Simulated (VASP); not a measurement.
# SrNbO3 (Pm-3m) in VASP: single point with PBEsol

Aim: the single point of SrNbO3 with PBEsol.

Everything below comes from runs of VASP 6.6.1. Logs are shortened: lines on timing, memory, paths and dates and some standing lists are left out, and cuts for length are marked.

## 1. The cell of the first run

The structure is cubic, space group Pm-3m (No. 221). The conventional cell has a = 4.018 Å, b = 4.018 Å, c = 4.018 Å, α = 90.00°, β = 90.00°, γ = 90.00°. Within 3.7 Å of Sr (site symmetry m-3m) lie 12 O at 2.84 Å and 8 Nb at 3.48 Å. Within 2.7 Å of Nb (site symmetry m-3m) lie 6 O at 2.01 Å. O (site symmetry 4/mmm) has 2 Nb at 2.01 Å within 2.7 Å.

## 2. Single point, PBEsol

The input, INCAR:

```
  PREC = Accurate
  ENCUT = 520
  EDIFF = 1E-7
  ISMEAR = 0
  SIGMA = 0.1
  LREAL = F
  LASPH = T
  NELM = 100
  ALGO = Normal
  ISIF = 2
  LWAVE = F
  LCHARG = F
  GGA = PS
  NBANDS = 28
```

The input, KPOINTS:

```
regular mesh
0
Gamma
  10 10 10
```

The input, POSCAR:

```
SrNbO3
1.0
    4.0180816372      0.0000000000      0.0000000000
    0.0000000000      4.0180816372      0.0000000000
    0.0000000000      0.0000000000      4.0180816372
Sr Nb O
1 1 3
Direct
    0.5000000000      0.5000000000      0.5000000000
    0.0000000000      0.0000000000      0.0000000000
    0.0000000000      0.5000000000      0.0000000000
    0.0000000000      0.0000000000      0.5000000000
    0.5000000000      0.0000000000      0.0000000000
```

Potentials or basis: VASP PAW PBE potentials, release 64 (Sr_sv, Nb_sv, O).

On the command line:

```
$ cat potpaw_PBE.64/Sr_sv/POTCAR potpaw_PBE.64/Nb_sv/POTCAR potpaw_PBE.64/O/POTCAR > POTCAR
$ mpirun -np 1 vasp_std > vasp.out
```

OUTCAR:

```text
PREC = Accurate
   ENCUT = 520
   EDIFF = 1E-7
   ISMEAR = 0
   LREAL = F
   LASPH = T
   NELM = 100
   ISIF = 2
   GGA = PS

 ion  position               nearest neighbor table
   1  0.500  0.500  0.500-   3 2.84   4 2.84   5 2.84   3 2.84   5 2.84   4 2.84   5 2.84   5 2.84
                             3 2.84   4 2.84   3 2.84   4 2.84   2 3.48   2 3.48   2 3.48   2 3.48
   2  0.000  0.000  0.000-   3 2.01   4 2.01   5 2.01   4 2.01   3 2.01   5 2.01   1 3.48   1 3.48
                             1 3.48   1 3.48   1 3.48   1 3.48   1 3.48   1 3.48
   3  0.000  0.500  0.000-   2 2.01   2 2.01   1 2.84   1 2.84   1 2.84   1 2.84
   4  0.000  0.000  0.500-   2 2.01   2 2.01   1 2.84   1 2.84   1 2.84   1 2.84
   5  0.500  0.000  0.000-   2 2.01   2 2.01   1 2.84   1 2.84   1 2.84   1 2.84

  LATTYP: Found a simple cubic cell.
 ALAT       =     4.0180816372

  Lattice vectors:

 A1 = (   4.0180816372,   0.0000000000,   0.0000000000)
 A2 = (   0.0000000000,   4.0180816372,   0.0000000000)
 A3 = (   0.0000000000,   0.0000000000,   4.0180816372)

Analysis of symmetry for initial positions (statically):
=====================================================================
 Subroutine PRICEL returns:
 Original cell was already a primitive cell.

 Routine SETGRP: Setting up the symmetry group for a
 simple cubic supercell.

 Subroutine GETGRP returns: Found 48 space group operations
 (whereof 48 operations were pure point group operations)
 out of a pool of 48 trial point group operations.

The static configuration has the point symmetry O_h .

Analysis of symmetry for dynamics (positions and initial velocities):
=====================================================================
 Subroutine PRICEL returns:
 Original cell was already a primitive cell.

 Routine SETGRP: Setting up the symmetry group for a
 simple cubic supercell.

 Subroutine GETGRP returns: Found 48 space group operations
 (whereof 48 operations were pure point group operations)
 out of a pool of 48 trial point group operations.

The dynamic configuration has the point symmetry O_h .

 Subroutine INISYM returns: Found 48 space group operations
 (whereof 48 operations are pure point group operations),
 and found     1 'primitive' translations

----------------------------------------------------------------------------------------

                                     Primitive cell

  volume of cell :      64.8718

  direct lattice vectors                    reciprocal lattice vectors
     4.018081637  0.000000000  0.000000000     0.248874983  0.000000000  0.000000000
     0.000000000  4.018081637  0.000000000     0.000000000  0.248874983  0.000000000
     0.000000000  0.000000000  4.018081637     0.000000000  0.000000000  0.248874983

  length of vectors
     4.018081637  4.018081637  4.018081637     0.248874983  0.248874983  0.248874983

  position of ions in fractional coordinates (direct lattice)
     0.500000000  0.500000000  0.500000000
     0.000000000  0.000000000  0.000000000
     0.000000000  0.500000000  0.000000000
     0.000000000  0.000000000  0.500000000
     0.500000000  0.000000000  0.000000000

  ion indices of the primitive-cell ions
   primitive index   ion index
                 1           1
                 2           2
                 3           3
                 4           4
                 5           5

----------------------------------------------------------------------------------------

 KPOINTS: regular mesh

Automatic generation of k-mesh.
 Grid dimensions read from file:
 generate k-points for:   10   10   10

 Generating k-lattice:

  Cartesian coordinates                     Fractional coordinates (reciprocal lattice)
     0.024887498  0.000000000  0.000000000     0.100000000  0.000000000  0.000000000
     0.000000000  0.024887498  0.000000000     0.000000000  0.100000000  0.000000000
     0.000000000  0.000000000  0.024887498     0.000000000  0.000000000  0.100000000

  Length of vectors
     0.024887498  0.024887498  0.024887498

  Shift w.r.t. Gamma in fractional coordinates (k-lattice)
     0.000000000  0.000000000  0.000000000

 Subroutine IBZKPT returns following result:
 ===========================================

 Found     56 irreducible k-points:

 Following reciprocal coordinates:
            Coordinates               Weight
  0.000000  0.000000  0.000000      1.000000
  0.100000  0.000000  0.000000      6.000000
  0.200000  0.000000  0.000000      6.000000
  0.300000  0.000000  0.000000      6.000000
  0.400000  0.000000  0.000000      6.000000
  0.500000  0.000000  0.000000      3.000000
[... 16 lines left out ...]
  0.200000  0.100000  0.100000     24.000000
  0.300000  0.100000  0.100000     24.000000
 [... further k-points ...]
   k-points           NKPTS =     56   k-points in BZ     NKDIM =     56   number of bands    NBANDS=     28
   number of dos      NEDOS =    301   number of ions     NIONS =      5
   total plane-waves  NPLWV =  27000
   dimension x,y,z NGX =    30 NGY =   30 NGZ =   30
   dimension x,y,z NGXF=    60 NGYF=   60 NGZF=   60
   ions per type =               1   1   3
   NGX,Y,Z   is equivalent  to a cutoff of  12.41, 12.41, 12.41 a.u.
   NGXF,Y,Z  is equivalent  to a cutoff of  24.82, 24.82, 24.82 a.u.
 SYSTEM =  unknown system
   PREC   = accura    normal or accurate (medium, high low for compatibility)
   ISTART =      0    job   : 0-new  1-cont  2-samecut
   ICHARG =      2    charge: 1-file 2-atom 10-const
   ISPIN  =      1    spin polarized calculation?
   LNONCOLLINEAR =      F non collinear calculations
   LSORBIT =      F    spin-orbit coupling
   LASPH  =      T    aspherical Exc in radial PAW
   ENCUT  =  520.0 eV  38.22 Ry    6.18 a.u.   7.47  7.47  7.47*2*pi/ulx,y,z
   NELM   =    100;   NELMIN=  2; NELMDL= -5     # of ELM steps
   EDIFF  = 0.1E-06   stopping-criterion for ELM
   LREAL  =      F    real-space projection
   EDIFFG = 0.1E-05   stopping-criterion for IOM
   NSW    =      0    number of steps for IOM
   IBRION =     -1    ionic relax: 0-MD 1-quasi-New 2-CG
   NFREE  =      0    steps in history (QN), initial steepest desc. (CG)
   ISIF   =      2    stress and relaxation
   ISYM   =      2    0-nonsym 1-usesym 2-fastsym
   POTIM  = 0.5000    time-step for ionic-motion
   TEBEG  =    0.0;   TEEND  =   0.0 temperature during run
   PSTRESS=    0.0 pullay stress
   NELECT =      41.0000    total number of electrons
   NUPDOWN=      -1.0000    fix difference up-down
   EMIN   =  10.00;   EMAX   =-10.00  energy-range for DOS
   EFERMI =   0.00;   METHOD = LEGACY
   ISMEAR =     0;   SIGMA  =   0.10  broadening in eV -4-tet -1-fermi 0-gaus
   EFERMI_NEDOS =   21; number of points for ismear=-14 and -15
   IALGO  =     38    algorithm
   IMIX   =      4    mixing-type and parameters
     AMIX     =   0.40;   BMIX     =  1.00
     AMIX_MAG =   1.60;   BMIX_MAG =  1.00
  volume/ion in A,a.u.               =      12.97        87.56
  Fermi-wavevector in a.u.,A,eV,Ry     =   1.404917  2.654908 26.855071  1.973792
  Thomas-Fermi vector in A             =   2.527431
   LORBIT       =      0    0 simple, 1 ext, 2 COOP (PROOUT), +10 PAW based schemes
   GGA     = PS    functional components
   LHFCALC =     F    Hartree Fock is set to
   AEXX    =    0.0000 exact exchange contribution
   IVDW    =     0    specifies the selected vdW correction
   LEPSILON=     F    determine dielectric tensor
   LRPA    =     F    only Hartree local field effects (RPA)
 non-spin polarized calculation
 Gauss-broadening in eV      SIGMA  =   0.10
  energy-cutoff  :      520.00
  volume of cell :       64.87
 maximum number of plane-waves:      1771
 NGX is ok and might be reduce to    30
   NGX = 15   NGY = 15   NGZ = 15

 number of electron      40.9999978 magnetization

 Free energy of the ion-electron system (eV)
  ---------------------------------------------------
  ext. energy  EPLUGINS =         0.00000000
  ---------------------------------------------------
  free energy    TOTEN  =       -43.07673848 eV

  energy without entropy =      -43.06788387  energy(sigma->0) =      -43.07231117

 E-fermi :   7.7457     XC(G=0): -11.3906

 val. band max:        7.7191787899   @ k =   0.5000   0.2000   0.0000
 cond. band min:       7.7575257010   @ k =   0.2000   0.2000   0.1000
 fundamental gap:      0.0383469111
 Fermi energy:         7.7456737829

 k-point     1 :       0.0000    0.0000    0.0000
  band No.  band energies     occupation
      1     -48.7823      2.00000
      2     -28.5940      2.00000
      3     -25.0223      2.00000
      4     -25.0223      2.00000
      5     -25.0223      2.00000
      6     -12.8193      2.00000
[... 20 lines left out ...]
     27      10.8349      0.00000
     28      10.8349      0.00000

 k-point     2 :       0.1000    0.0000    0.0000
  band No.  band energies     occupation
      1     -48.7820      2.00000
      2     -28.5930      2.00000
      3     -25.0382      2.00000
      4     -25.0217      2.00000
      5     -25.0217      2.00000
      6     -12.8187      2.00000
[... 20 lines left out ...]
     27      10.8368      0.00000
     28      11.2322      0.00000

 k-point     3 :       0.2000    0.0000    0.0000
  band No.  band energies     occupation
      1     -48.7814      2.00000
      2     -28.5902      2.00000
      3     -25.0792      2.00000
      4     -25.0202      2.00000
      5     -25.0202      2.00000
      6     -12.8661      2.00000
[... 20 lines left out ...]
     27      10.8419      0.00000
     28      12.1555      0.00000

 k-point     4 :       0.3000    0.0000    0.0000
  band No.  band energies     occupation
      1     -48.7805      2.00000
      2     -28.5868      2.00000
      3     -25.1291      2.00000
      4     -25.0183      2.00000
      5     -25.0183      2.00000
      6     -12.9627      2.00000
[... 578 lines left out ...]
     27      11.4293      0.00000
     28      11.4293      0.00000

 k-point    23 :       0.2000    0.1000    0.1000
  band No.  band energies     occupation
      1     -48.7808      2.00000
      2     -28.5877      2.00000
      3     -25.0786      2.00000
      4     -25.0361      2.00000
      5     -25.0355      2.00000
      6     -12.7843      2.00000
[... 20 lines left out ...]
     27      11.4316      0.00000
     28      12.3702      0.00000

 k-point    24 :       0.3000    0.1000    0.1000
  band No.  band energies     occupation
      1     -48.7800      2.00000
      2     -28.5839      2.00000
      3     -25.1290      2.00000
      4     -25.0342      2.00000
      5     -25.0342      2.00000
      6     -12.8510      2.00000
[... 20 lines left out ...]
     27      11.4326      0.00000
     28      12.3474      0.00000

 [... further k-points ...]
[... 5 lines left out ...]
  --------------------------------------------------------------------------------------
  -------------------------------------------------------------------------------------
  Total       -0.0026545     -0.0026545     -0.0026545     -0.0000000     -0.0000000      0.0000000
  in kB       -0.0655609     -0.0655609     -0.0655609     -0.0000000     -0.0000000      0.0000000
  external PRESSURE =      -0.0655609 kB  Pullay stress =       0.0000000 kB

 VOLUME and BASIS-vectors are now :
 -----------------------------------------------------------------------------
  energy-cutoff  :      520.00
  volume of cell :       64.87
      direct lattice vectors                 reciprocal lattice vectors
     4.018081637  0.000000000  0.000000000     0.248874983  0.000000000  0.000000000
     0.000000000  4.018081637  0.000000000     0.000000000  0.248874983  0.000000000
     0.000000000  0.000000000  4.018081637     0.000000000  0.000000000  0.248874983

 POSITION                                       TOTAL-FORCE (eV/Angst)
 -----------------------------------------------------------------------------------
      2.00904      2.00904      2.00904         0.000000      0.000000      0.000000
      0.00000      0.00000      0.00000         0.000000      0.000000      0.000000
      0.00000      2.00904      0.00000         0.000000      0.000000      0.000000
      0.00000      0.00000      2.00904         0.000000      0.000000      0.000000
      2.00904      0.00000      0.00000         0.000000      0.000000      0.000000
 -----------------------------------------------------------------------------------
    total drift:                                0.000000     -0.000000      0.000000

  FREE ENERGIE OF THE ION-ELECTRON SYSTEM (eV)
  ---------------------------------------------------
  free  energy   TOTEN  =       -43.0767384788 eV

  energy  without entropy=      -43.0678838659  energy(sigma->0) =      -43.07231117
```

Wall time 83 s (1 thread of Intel Xeon Platinum 8375C at 2.90GHz (Ice Lake), shared host); peak memory 0.24 GiB.

Results:

* Free energy: -43.0767 eV
* Pressure: 0.0 GPa
* Band gap on the k mesh: zero (an odd number of electrons rules out a gap without spin polarisation)

Caveat: the PAW data sets were made with another functional, which shifts forces and pressure a little; an odd number of electrons without spin polarisation forces a metal; a magnetic or distorted state may lie lower.
